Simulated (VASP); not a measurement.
# SrAl2 (Fd-3m) in VASP: further runs

Runs on SrAl2. Level: PBEsol. Tasks: single point, relaxation of cell and atoms.

All numbers are computed with VASP 6.6.1; they aren't measurements. Logs are shortened: lines on timing, memory, paths and dates and some standing lists are left out, and cuts for length are marked.

## Step 1: The cell of the first run

Symmetry: Fd-3m, No. 227, cubic system. Conventional cell: a = 8.193 Å, b = 8.193 Å, c = 8.193 Å, α = 90.00°, β = 90.00°, γ = 90.00°. Sr (site symmetry -43m) has 12 Al at 3.40 Å and 4 Sr at 3.55 Å within 4.5 Å. Al (site symmetry -3m) has 6 Al at 2.90 Å and 6 Sr at 3.40 Å within 3.8 Å.

## Step 2: Single point, PBEsol

The input, INCAR:

```
SYSTEM = SrAl2
  PREC = Accurate
  ENCUT = 520
  EDIFF = 1E-7
  ISMEAR = 1
  SIGMA = 0.05
  LREAL = .FALSE.
  LASPH = .TRUE.
  NELM = 80
  ALGO = Normal
  ISIF = 2
  LWAVE = .FALSE.
  LCHARG = .TRUE.
  GGA = PS
  LELF = .TRUE.
  LVHAR = .TRUE.
  NBANDS = 25
```

The input, KPOINTS:

```
regular mesh
0
G
  5 5 5
  0 0 0
```

The input, POSCAR:

```
SrAl2
1.0
    0.0000000000      4.0965311441      4.0965311441
    4.0965311441      0.0000000000      4.0965311441
    4.0965311441      4.0965311441      0.0000000000
Sr Al
2 4
Direct
    0.0000000000      0.0000000000      0.0000000000
    0.2500000000      0.2500000000      0.2500000000
    0.6250000000      0.6250000000      0.6250000000
    0.1250000000      0.6250000000      0.6250000000
    0.6250000000      0.1250000000      0.6250000000
    0.6250000000      0.6250000000      0.1250000000
```

Potentials or basis: VASP PAW PBE potentials, release 64 (Sr_sv, Al).

Run with:

```sh
cat potpaw_PBE.64/Sr_sv/POTCAR potpaw_PBE.64/Al/POTCAR > POTCAR
mpirun -np 1 vasp_std > vasp.out
```

OUTCAR:

```text
SYSTEM = SrAl2
   PREC = Accurate
   ENCUT = 520
   EDIFF = 1E-7
   ISMEAR = 1
   LREAL = .FALSE.
   LASPH = .TRUE.
   NELM = 80
   ISIF = 2
   GGA = PS

 ion  position               nearest neighbor table
   1  0.000  0.000  0.000-   5 3.40   6 3.40   4 3.40   6 3.40   4 3.40   5 3.40   3 3.40   3 3.40
                             3 3.40   4 3.40   5 3.40   6 3.40   2 3.55   2 3.55   2 3.55   2 3.55
   2  0.250  0.250  0.250-   4 3.40   5 3.40   4 3.40   6 3.40   5 3.40   6 3.40   3 3.40   4 3.40
                             3 3.40   5 3.40   3 3.40   6 3.40   1 3.55   1 3.55   1 3.55   1 3.55
   3  0.625  0.625  0.625-   4 2.90   5 2.90   6 2.90   6 2.90   5 2.90   4 2.90   1 3.40   2 3.40
                             1 3.40   2 3.40   1 3.40   2 3.40
   4  0.125  0.625  0.625-   3 2.90   6 2.90   5 2.90   3 2.90   5 2.90   6 2.90   2 3.40   1 3.40
                             2 3.40   1 3.40   1 3.40   2 3.40
   5  0.625  0.125  0.625-   3 2.90   6 2.90   3 2.90   4 2.90   6 2.90   4 2.90   1 3.40   2 3.40
                             1 3.40   2 3.40   1 3.40   2 3.40
   6  0.625  0.625  0.125-   3 2.90   3 2.90   4 2.90   5 2.90   5 2.90   4 2.90   1 3.40   2 3.40
                             1 3.40   2 3.40   1 3.40   2 3.40

  LATTYP: Found a face centered cubic cell.
 ALAT       =     8.1930622882

  Lattice vectors:

 A1 = (   0.0000000000,   4.0965311441,   4.0965311441)
 A2 = (   4.0965311441,   0.0000000000,   4.0965311441)
 A3 = (   4.0965311441,   4.0965311441,   0.0000000000)

Analysis of symmetry for initial positions (statically):
=====================================================================
 Subroutine PRICEL returns:
 Original cell was already a primitive cell.

 Routine SETGRP: Setting up the symmetry group for a
 face centered cubic supercell.

 Subroutine GETGRP returns: Found 48 space group operations
 (whereof 24 operations were pure point group operations)
 out of a pool of 48 trial point group operations.

The static configuration has the point symmetry T_d .
 The point group associated with its full space group is O_h .

Analysis of symmetry for dynamics (positions and initial velocities):
=====================================================================
 Subroutine PRICEL returns:
 Original cell was already a primitive cell.

 Routine SETGRP: Setting up the symmetry group for a
 face centered cubic supercell.

 Subroutine GETGRP returns: Found 48 space group operations
 (whereof 24 operations were pure point group operations)
 out of a pool of 48 trial point group operations.

The dynamic configuration has the point symmetry T_d .
 The point group associated with its full space group is O_h .

 Subroutine INISYM returns: Found 48 space group operations
 (whereof 24 operations are pure point group operations),
 and found     1 'primitive' translations

----------------------------------------------------------------------------------------

                                     Primitive cell

  volume of cell :     137.4924

  direct lattice vectors                    reciprocal lattice vectors
     0.000000000  4.096531144  4.096531144    -0.122054485  0.122054485  0.122054485
     4.096531144  0.000000000  4.096531144     0.122054485 -0.122054485  0.122054485
     4.096531144  4.096531144  0.000000000     0.122054485  0.122054485 -0.122054485

  length of vectors
     5.793369903  5.793369903  5.793369903     0.211404570  0.211404570  0.211404570

  position of ions in fractional coordinates (direct lattice)
     0.000000000  0.000000000  0.000000000
     0.250000000  0.250000000  0.250000000
     0.625000000  0.625000000  0.625000000
     0.125000000  0.625000000  0.625000000
     0.625000000  0.125000000  0.625000000
     0.625000000  0.625000000  0.125000000

  ion indices of the primitive-cell ions
   primitive index   ion index
                 1           1
                 2           2
                 3           3
                 4           4
                 5           5
                 6           6

----------------------------------------------------------------------------------------

 KPOINTS: regular mesh

Automatic generation of k-mesh.
 Grid dimensions read from file:
 generate k-points for:    5    5    5

 Generating k-lattice:

  Cartesian coordinates                     Fractional coordinates (reciprocal lattice)
    -0.024410897  0.024410897  0.024410897     0.200000000  0.000000000  0.000000000
     0.024410897 -0.024410897  0.024410897     0.000000000  0.200000000  0.000000000
     0.024410897  0.024410897 -0.024410897     0.000000000  0.000000000  0.200000000

  Length of vectors
     0.042280914  0.042280914  0.042280914

  Shift w.r.t. Gamma in fractional coordinates (k-lattice)
     0.000000000  0.000000000  0.000000000

 Subroutine IBZKPT returns following result:
 ===========================================

 Found     10 irreducible k-points:

 Following reciprocal coordinates:
            Coordinates               Weight
  0.000000  0.000000  0.000000      1.000000
  0.200000  0.000000  0.000000      8.000000
  0.400000  0.000000  0.000000      8.000000
  0.200000  0.200000  0.000000      6.000000
  0.400000  0.200000  0.000000     24.000000
 -0.400000  0.200000  0.000000     24.000000
 -0.200000  0.200000  0.000000     12.000000
  0.400000  0.400000  0.000000      6.000000
 -0.400000  0.400000  0.000000     12.000000
 -0.400000  0.400000  0.200000     24.000000
   k-points           NKPTS =     10   k-points in BZ     NKDIM =     10   number of bands    NBANDS=     25
   number of dos      NEDOS =    301   number of ions     NIONS =      6
   total plane-waves  NPLWV = 110592
   dimension x,y,z NGX =    48 NGY =   48 NGZ =   48
   dimension x,y,z NGXF=    96 NGYF=   96 NGZF=   96
   ions per type =               2   4
   NGX,Y,Z   is equivalent  to a cutoff of  13.77, 13.77, 13.77 a.u.
   NGXF,Y,Z  is equivalent  to a cutoff of  27.55, 27.55, 27.55 a.u.
 SYSTEM =  SrAl2
   PREC   = accura    normal or accurate (medium, high low for compatibility)
   ISTART =      0    job   : 0-new  1-cont  2-samecut
   ICHARG =      2    charge: 1-file 2-atom 10-const
   ISPIN  =      1    spin polarized calculation?
   LNONCOLLINEAR =      F non collinear calculations
   LSORBIT =      F    spin-orbit coupling
   LASPH  =      T    aspherical Exc in radial PAW
   ENCUT  =  520.0 eV  38.22 Ry    6.18 a.u.  10.77 10.77 10.77*2*pi/ulx,y,z
   NELM   =     80;   NELMIN=  2; NELMDL= -5     # of ELM steps
   EDIFF  = 0.1E-06   stopping-criterion for ELM
   LREAL  =      F    real-space projection
   EDIFFG = 0.1E-05   stopping-criterion for IOM
   NSW    =      0    number of steps for IOM
   IBRION =     -1    ionic relax: 0-MD 1-quasi-New 2-CG
   NFREE  =      0    steps in history (QN), initial steepest desc. (CG)
   ISIF   =      2    stress and relaxation
   ISYM   =      2    0-nonsym 1-usesym 2-fastsym
   POTIM  = 0.5000    time-step for ionic-motion
   TEBEG  =    0.0;   TEEND  =   0.0 temperature during run
   PSTRESS=    0.0 pullay stress
   NELECT =      32.0000    total number of electrons
   NUPDOWN=      -1.0000    fix difference up-down
   EMIN   =  10.00;   EMAX   =-10.00  energy-range for DOS
   EFERMI =   0.00;   METHOD = LEGACY
   ISMEAR =     1;   SIGMA  =   0.05  broadening in eV -4-tet -1-fermi 0-gaus
   EFERMI_NEDOS =   21; number of points for ismear=-14 and -15
   IALGO  =     38    algorithm
   IMIX   =      4    mixing-type and parameters
     AMIX     =   0.40;   BMIX     =  1.00
     AMIX_MAG =   1.60;   BMIX_MAG =  1.00
  volume/ion in A,a.u.               =      22.92       154.64
  Fermi-wavevector in a.u.,A,eV,Ry     =   1.007006  1.902965 13.797128  1.014060
  Thomas-Fermi vector in A             =   2.139784
   LORBIT       =      0    0 simple, 1 ext, 2 COOP (PROOUT), +10 PAW based schemes
   GGA     = PS    functional components
   LHFCALC =     F    Hartree Fock is set to
   AEXX    =    0.0000 exact exchange contribution
   IVDW    =     0    specifies the selected vdW correction
   LEPSILON=     F    determine dielectric tensor
   LRPA    =     F    only Hartree local field effects (RPA)
 non-spin polarized calculation
 Methfessel and Paxton  Order N= 1 SIGMA  =   0.05
  energy-cutoff  :      520.00
  volume of cell :      137.49
 maximum number of plane-waves:      3727
 NGX is ok and might be reduce to    48
   NGX = 21   NGY = 21   NGZ = 21

 number of electron      32.0000000 magnetization

 Free energy of the ion-electron system (eV)
  ---------------------------------------------------
  ext. energy  EPLUGINS =         0.00000000
  ---------------------------------------------------
  free energy    TOTEN  =       -21.67753309 eV

  energy without entropy =      -21.67546123  energy(sigma->0) =      -21.67684247

 E-fermi :   4.9693     XC(G=0):  -9.6222

 val. band max:        4.9657962105   @ k =  -0.4000   0.2000   0.0000
 cond. band min:       4.9703874015   @ k =  -0.2000   0.2000   0.0000
 fundamental gap:      0.0045911909
 Fermi energy:         4.9693343583

 k-point     1 :       0.0000    0.0000    0.0000
  band No.  band energies     occupation
      1     -30.0968      2.00000
      2     -29.9916      2.00000
      3     -12.3472      2.00000
      4     -12.3472      2.00000
      5     -12.3472      2.00000
      6     -12.0463      2.00000
[... 17 lines left out ...]
     24      10.1281      0.00000
     25      10.1285      0.00000

 k-point     2 :       0.2000    0.0000    0.0000
  band No.  band energies     occupation
      1     -30.0895      2.00000
      2     -29.9990      2.00000
      3     -12.3647      2.00000
      4     -12.3647      2.00000
      5     -12.3585      2.00000
      6     -12.0461      2.00000
[... 17 lines left out ...]
     24       8.9631      0.00000
     25      10.2683      0.00000
[... 194 lines left out ...]
     24       8.6692      0.00000
     25       9.3501      0.00000

 k-point    10 :      -0.4000    0.4000    0.2000
  band No.  band energies     occupation
      1     -30.0574      2.00000
      2     -30.0311      2.00000
      3     -12.4517      2.00000
      4     -12.4301      2.00000
      5     -12.2589      2.00000
      6     -12.1535      2.00000
[... 17 lines left out ...]
     24       8.6731      0.00000
     25       9.1384      0.00000

------------------------ aborting loop because EDIFF is reached ----------------------------------------

  FORCE on cell =-STRESS in cart. coord.  units (eV):
  Direction    XX          YY          ZZ          XY          YZ          ZX
  --------------------------------------------------------------------------------------
  -------------------------------------------------------------------------------------
  Total        0.1164704      0.1164704      0.1164704      0.0000000     -0.0000000      0.0000000
  in kB        1.3572112      1.3572112      1.3572112      0.0000000     -0.0000000      0.0000000
  external PRESSURE =       1.3572112 kB  Pullay stress =       0.0000000 kB

 VOLUME and BASIS-vectors are now :
 -----------------------------------------------------------------------------
  energy-cutoff  :      520.00
  volume of cell :      137.49
      direct lattice vectors                 reciprocal lattice vectors
     0.000000000  4.096531144  4.096531144    -0.122054485  0.122054485  0.122054485
     4.096531144  0.000000000  4.096531144     0.122054485 -0.122054485  0.122054485
     4.096531144  4.096531144  0.000000000     0.122054485  0.122054485 -0.122054485

 POSITION                                       TOTAL-FORCE (eV/Angst)
 -----------------------------------------------------------------------------------
      0.00000      0.00000      0.00000         0.000000      0.000000      0.000000
      2.04827      2.04827      2.04827        -0.000000     -0.000000     -0.000000
      5.12066      5.12066      5.12066        -0.000000     -0.000000      0.000000
      5.12066      3.07240      3.07240        -0.000000     -0.000000     -0.000000
      3.07240      5.12066      3.07240        -0.000000     -0.000000      0.000000
      3.07240      3.07240      5.12066        -0.000000     -0.000000     -0.000000
 -----------------------------------------------------------------------------------
    total drift:                               -0.000000      0.000000     -0.000000

  FREE ENERGIE OF THE ION-ELECTRON SYSTEM (eV)
  ---------------------------------------------------
  free  energy   TOTEN  =       -21.6775330899 eV

  energy  without entropy=      -21.6754612274  energy(sigma->0) =      -21.67684247
```

Wall time 1.9 min (1 thread of Intel Xeon 8259CL, shared host); peak memory 0.32 GiB.

What came out:

* Free energy: -21.6775 eV
* Pressure: 0.1 GPa
* Band gap on the k mesh: zero (bands 16 and 17 overlap by 1.92 eV)

Caveat: the PAW data sets were made with another functional, which shifts forces and pressure a little.

[end of part 1 of 2]
